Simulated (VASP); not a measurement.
# Li2Ca (Fd-3m) in VASP: notebook

Li2Ca is run at these levels: r2SCAN; tasks: single point.

Program: VASP 6.6.1. These are calculated values, not measurements. Logs are shortened: lines on timing, memory, paths and dates and some standing lists are left out, and cuts for length are marked.

## 1. The cell of the first run

It takes space group Fd-3m (No. 227, cubic). Conventional cell: a = 7.047 Å, b = 7.047 Å, c = 7.047 Å, α = 90.00°, β = 90.00°, γ = 90.00°. Li (site symmetry -3m) has 6 Li at 2.49 Å and 6 Ca at 2.92 Å within 3.3 Å. Within 3.8 Å of Ca (site symmetry -43m) lie 12 Li at 2.92 Å and 4 Ca at 3.05 Å.

## 2. Single point, r2SCAN

File POSCAR:

```
Li2Ca
1.0
    0.0000000000      3.5236277973      3.5236277973
    3.5236277973      0.0000000000      3.5236277973
    3.5236277973      3.5236277973      0.0000000000
Li Ca
4 2
Direct
    0.1250000000      0.1250000000      0.1250000000
    0.6250000000      0.1250000000      0.1250000000
    0.1250000000      0.1250000000      0.6250000000
    0.1250000000      0.6250000000      0.1250000000
    0.5000000000      0.5000000000      0.5000000000
    0.7500000000      0.7500000000      0.7500000000
```

File INCAR.step1:

```
PREC = Accurate
ENCUT = 520
ISMEAR = 0
SIGMA = 0.1
LREAL = F
LASPH = T
NELM = 60
NBANDS = 25
GGA = PE
ALGO = Normal
EDIFF = 1E-4
LWAVE = T
LCHARG = F
```

File INCAR.step2:

```
PREC = Accurate
ENCUT = 520
EDIFF = 1E-7
ISMEAR = 0
SIGMA = 0.1
LREAL = F
LASPH = T
NELM = 60
ALGO = Normal
ISIF = 2
LWAVE = F
LCHARG = F
METAGGA = R2SCAN
LMIXTAU = T
NBANDS = 25
ISTART = 1
```

File KPOINTS:

```
Automatic mesh
0
Gamma
  8 8 8
```

Potentials or basis: VASP PAW PBE potentials, release 64 (Li_sv, Ca_sv).

Started as:

```bash
$ cat potpaw_PBE.64/Li_sv/POTCAR potpaw_PBE.64/Ca_sv/POTCAR > POTCAR
$ cp INCAR.step1 INCAR
$ mpirun -np 1 vasp_std > vasp.out
$ cp INCAR.step2 INCAR
$ mpirun -np 1 vasp_std > vasp.out
```

OUTCAR:

```text
PREC = Accurate
   ENCUT = 520
   EDIFF = 1E-7
   ISMEAR = 0
   LREAL = F
   LASPH = T
   NELM = 60
   ISIF = 2
   METAGGA = R2SCAN
   ISTART = 1

 ion  position               nearest neighbor table
   1  0.125  0.125  0.125-   2 2.49   3 2.49   4 2.49   3 2.49   4 2.49   2 2.49
   2  0.625  0.125  0.125-   1 2.49   3 2.49   4 2.49   1 2.49   3 2.49   4 2.49
   3  0.125  0.125  0.625-   1 2.49   1 2.49   2 2.49   4 2.49   4 2.49   2 2.49
   4  0.125  0.625  0.125-   1 2.49   3 2.49   1 2.49   2 2.49   3 2.49   2 2.49
   5  0.500  0.500  0.500-   6 3.05   6 3.05   6 3.05   6 3.05
   6  0.750  0.750  0.750-   5 3.05   5 3.05   5 3.05   5 3.05

  LATTYP: Found a face centered cubic cell.
 ALAT       =     7.0472555946

  Lattice vectors:

 A1 = (   0.0000000000,   3.5236277973,   3.5236277973)
 A2 = (   3.5236277973,   0.0000000000,   3.5236277973)
 A3 = (   3.5236277973,   3.5236277973,   0.0000000000)

Analysis of symmetry for initial positions (statically):
=====================================================================
 Subroutine PRICEL returns:
 Original cell was already a primitive cell.

 Routine SETGRP: Setting up the symmetry group for a
 face centered cubic supercell.

 Subroutine GETGRP returns: Found 48 space group operations
 (whereof 24 operations were pure point group operations)
 out of a pool of 48 trial point group operations.

The static configuration has the point symmetry T_d .
 The point group associated with its full space group is O_h .

Analysis of symmetry for dynamics (positions and initial velocities):
=====================================================================
 Subroutine PRICEL returns:
 Original cell was already a primitive cell.

 Routine SETGRP: Setting up the symmetry group for a
 face centered cubic supercell.

 Subroutine GETGRP returns: Found 48 space group operations
 (whereof 24 operations were pure point group operations)
 out of a pool of 48 trial point group operations.

The dynamic configuration has the point symmetry T_d .
 The point group associated with its full space group is O_h .

 Subroutine INISYM returns: Found 48 space group operations
 (whereof 24 operations are pure point group operations),
 and found     1 'primitive' translations

----------------------------------------------------------------------------------------

                                     Primitive cell

  volume of cell :      87.4984

  direct lattice vectors                    reciprocal lattice vectors
     0.000000000  3.523627797  3.523627797    -0.141899210  0.141899210  0.141899210
     3.523627797  0.000000000  3.523627797     0.141899210 -0.141899210  0.141899210
     3.523627797  3.523627797  0.000000000     0.141899210  0.141899210 -0.141899210

  length of vectors
     4.983162220  4.983162220  4.983162220     0.245776641  0.245776641  0.245776641

  position of ions in fractional coordinates (direct lattice)
     0.125000000  0.125000000  0.125000000
     0.625000000  0.125000000  0.125000000
     0.125000000  0.125000000  0.625000000
     0.125000000  0.625000000  0.125000000
     0.500000000  0.500000000  0.500000000
     0.750000000  0.750000000  0.750000000

  ion indices of the primitive-cell ions
   primitive index   ion index
                 1           1
                 2           2
                 3           3
                 4           4
                 5           5
                 6           6

----------------------------------------------------------------------------------------

 KPOINTS: Automatic mesh

Automatic generation of k-mesh.
 Grid dimensions read from file:
 generate k-points for:    8    8    8

 Generating k-lattice:

  Cartesian coordinates                     Fractional coordinates (reciprocal lattice)
    -0.017737401  0.017737401  0.017737401     0.125000000  0.000000000  0.000000000
     0.017737401 -0.017737401  0.017737401     0.000000000  0.125000000  0.000000000
     0.017737401  0.017737401 -0.017737401     0.000000000  0.000000000  0.125000000

  Length of vectors
     0.030722080  0.030722080  0.030722080

  Shift w.r.t. Gamma in fractional coordinates (k-lattice)
     0.000000000  0.000000000  0.000000000

 Subroutine IBZKPT returns following result:
 ===========================================

 Found     29 irreducible k-points:

 Following reciprocal coordinates:
            Coordinates               Weight
  0.000000  0.000000  0.000000      1.000000
  0.125000  0.000000  0.000000      8.000000
  0.250000  0.000000  0.000000      8.000000
  0.375000  0.000000  0.000000      8.000000
  0.500000  0.000000  0.000000      4.000000
  0.125000  0.125000  0.000000      6.000000
[... 16 lines left out ...]
  0.500000  0.250000  0.125000     48.000000
 -0.375000  0.250000  0.125000     24.000000
 [... further k-points ...]
   k-points           NKPTS =     29   k-points in BZ     NKDIM =     29   number of bands    NBANDS=     25
   number of dos      NEDOS =    301   number of ions     NIONS =      6
   total plane-waves  NPLWV =  64000
   dimension x,y,z NGX =    40 NGY =   40 NGZ =   40
   dimension x,y,z NGXF=    80 NGYF=   80 NGZF=   80
   ions per type =               4   2
   NGX,Y,Z   is equivalent  to a cutoff of  13.34, 13.34, 13.34 a.u.
   NGXF,Y,Z  is equivalent  to a cutoff of  26.69, 26.69, 26.69 a.u.
 SYSTEM =  unknown system
   PREC   = accura    normal or accurate (medium, high low for compatibility)
   ISTART =      1    job   : 0-new  1-cont  2-samecut
   ICHARG =      0    charge: 1-file 2-atom 10-const
   ISPIN  =      1    spin polarized calculation?
   LNONCOLLINEAR =      F non collinear calculations
   LSORBIT =      F    spin-orbit coupling
   LASPH  =      T    aspherical Exc in radial PAW
   ENCUT  =  520.0 eV  38.22 Ry    6.18 a.u.   9.27  9.27  9.27*2*pi/ulx,y,z
   NELM   =     60;   NELMIN=  2; NELMDL=  0     # of ELM steps
   EDIFF  = 0.1E-06   stopping-criterion for ELM
   LREAL  =      F    real-space projection
   EDIFFG = 0.1E-05   stopping-criterion for IOM
   NSW    =      0    number of steps for IOM
   IBRION =     -1    ionic relax: 0-MD 1-quasi-New 2-CG
   NFREE  =      0    steps in history (QN), initial steepest desc. (CG)
   ISIF   =      2    stress and relaxation
   ISYM   =      2    0-nonsym 1-usesym 2-fastsym
   POTIM  = 0.5000    time-step for ionic-motion
   TEBEG  =    0.0;   TEEND  =   0.0 temperature during run
   PSTRESS=    0.0 pullay stress
   NELECT =      32.0000    total number of electrons
   NUPDOWN=      -1.0000    fix difference up-down
   EMIN   =  10.00;   EMAX   =-10.00  energy-range for DOS
   EFERMI =   0.00;   METHOD = LEGACY
   ISMEAR =     0;   SIGMA  =   0.10  broadening in eV -4-tet -1-fermi 0-gaus
   EFERMI_NEDOS =   21; number of points for ismear=-14 and -15
   IALGO  =     38    algorithm
   IMIX   =      4    mixing-type and parameters
     AMIX     =   0.40;   BMIX     =  1.00
     AMIX_MAG =   1.60;   BMIX_MAG =  1.00
  volume/ion in A,a.u.               =      14.58        98.41
  Fermi-wavevector in a.u.,A,eV,Ry     =   1.170734  2.212366 18.648383  1.370617
  Thomas-Fermi vector in A             =   2.307188
   LORBIT       =      0    0 simple, 1 ext, 2 COOP (PROOUT), +10 PAW based schemes
   METAGGA = R2SCAN    functional components
   LHFCALC =     F    Hartree Fock is set to
   AEXX    =    0.0000 exact exchange contribution
   IVDW    =     0    specifies the selected vdW correction
   LEPSILON=     F    determine dielectric tensor
   LRPA    =     F    only Hartree local field effects (RPA)
 non-spin polarized calculation
 Gauss-broadening in eV      SIGMA  =   0.10
  energy-cutoff  :      520.00
  volume of cell :       87.50
 maximum number of plane-waves:      2397
 NGX is ok and might be reduce to    40
   NGX = 19   NGY = 19   NGZ = 19

 number of electron      31.9999988 magnetization

 Free energy of the ion-electron system (eV)
  ---------------------------------------------------
  ext. energy  EPLUGINS =         0.00000000
  ---------------------------------------------------
  free energy    TOTEN  =       -18.68486145 eV

  energy without entropy =      -18.66524163  energy(sigma->0) =      -18.67505154

 E-fermi :   4.3180     XC(G=0): -10.0065

 val. band max:        4.2718042609   @ k =  -0.3750   0.2500   0.0000
 cond. band min:       4.3181128104   @ k =   0.2500   0.1250   0.0000
 fundamental gap:      0.0463085495
 Fermi energy:         4.3179956132

 k-point     1 :       0.0000    0.0000    0.0000
  band No.  band energies     occupation
      1     -43.1126      2.00000
      2     -42.9960      2.00000
      3     -42.9960      2.00000
      4     -42.9959      2.00000
      5     -38.2331      2.00000
      6     -38.0400      2.00000
[... 17 lines left out ...]
     24      10.1258      0.00000
     25      11.5610      0.00000

 k-point     2 :       0.1250    0.0000    0.0000
  band No.  band energies     occupation
      1     -43.1092      2.00000
      2     -42.9992      2.00000
      3     -42.9959      2.00000
      4     -42.9959      2.00000
      5     -38.2279      2.00000
      6     -38.0455      2.00000
[... 17 lines left out ...]
     24      10.0502      0.00000
     25      10.8703      0.00000

 k-point     3 :       0.2500    0.0000    0.0000
  band No.  band energies     occupation
      1     -43.1001      2.00000
      2     -43.0081      2.00000
      3     -42.9960      2.00000
      4     -42.9959      2.00000
      5     -38.2136      2.00000
      6     -38.0605      2.00000
[... 552 lines left out ...]
 k-point    23 :       0.5000    0.2500    0.1250
  band No.  band energies     occupation
      1     -43.0806      2.00000
      2     -43.0271      2.00000
      3     -42.9961      2.00000
      4     -42.9960      2.00000
      5     -38.1825      2.00000
      6     -38.0927      2.00000
[... 17 lines left out ...]
     24       9.1268      0.00000
     25       9.5513      0.00000

 k-point    24 :      -0.3750    0.2500    0.1250
  band No.  band energies     occupation
      1     -43.0741      2.00000
      2     -43.0334      2.00000
      3     -42.9961      2.00000
      4     -42.9960      2.00000
      5     -38.1722      2.00000
      6     -38.1033      2.00000
[... 17 lines left out ...]
     24       8.5713      0.00000
     25       9.5682      0.00000

 [... further k-points ...]

------------------------ aborting loop because EDIFF is reached ----------------------------------------

  FORCE on cell =-STRESS in cart. coord.  units (eV):
  Direction    XX          YY          ZZ          XY          YZ          ZX
  --------------------------------------------------------------------------------------
  -------------------------------------------------------------------------------------
  Total       16.6464795     16.6464795     16.6464795      0.0000000     -0.0000000     -0.0000000
  in kB      304.8125931    304.8125931    304.8125931      0.0000000     -0.0000000     -0.0000000
  external PRESSURE =     304.8125931 kB  Pullay stress =       0.0000000 kB

 VOLUME and BASIS-vectors are now :
 -----------------------------------------------------------------------------
  energy-cutoff  :      520.00
  volume of cell :       87.50
      direct lattice vectors                 reciprocal lattice vectors
     0.000000000  3.523627797  3.523627797    -0.141899210  0.141899210  0.141899210
     3.523627797  0.000000000  3.523627797     0.141899210 -0.141899210  0.141899210
     3.523627797  3.523627797  0.000000000     0.141899210  0.141899210 -0.141899210

 POSITION                                       TOTAL-FORCE (eV/Angst)
 -----------------------------------------------------------------------------------
      0.88091      0.88091      0.88091        -0.000000     -0.000000      0.000000
      0.88091      2.64272      2.64272        -0.000000     -0.000000      0.000000
      2.64272      2.64272      0.88091        -0.000000     -0.000000      0.000000
      2.64272      0.88091      2.64272        -0.000000     -0.000000     -0.000000
      3.52363      3.52363      3.52363        -0.000000     -0.000000      0.000000
      5.28544      5.28544      5.28544         0.000000      0.000000     -0.000000
 -----------------------------------------------------------------------------------
    total drift:                                0.000000     -0.000000      0.000000

  FREE ENERGIE OF THE ION-ELECTRON SYSTEM (eV)
  ---------------------------------------------------
  free  energy   TOTEN  =       -18.6848614515 eV

  energy  without entropy=      -18.6652416282  energy(sigma->0) =      -18.67505154
```

Run time: 13 min. Hardware: 1 thread of Oxide Virtual Turin-like, shared host; peak memory 0.24 GiB.

Results:

* Free energy: -18.6849 eV
* Band gap on the k mesh: zero (bands 16 and 17 overlap by 0.19 eV)

Levels at points of the mesh, in eV from the Fermi level:
| k point | band 14 | band 15 | band 16 | band 17 | band 18 | band 19 |
| --- | --- | --- | --- | --- | --- | --- |
| (0.00, 0.00, 0.00) | -0.13 | -0.13 | 0.02 | 0.02 | 0.02 | 0.32 |
| (0.50, 0.00, 0.00) | -2.47 | -0.18 | -0.18 | 0.35 | 0.87 | 0.87 |
| (0.50, 0.50, 0.00) | -2.33 | -1.09 | -1.09 | 0.29 | 0.29 | 2.38 |

Caveat: the cutoff is under 1.25 times the usual one of these potentials, so pressure, stress and relaxed cells hold a basis-set (Pulay) error; the PAW data sets were made with another functional, which shifts forces and pressure a little.

[end of part 1 of 3]

The gap in the log of VASP goes by the Fermi energy; the results here count the filled bands.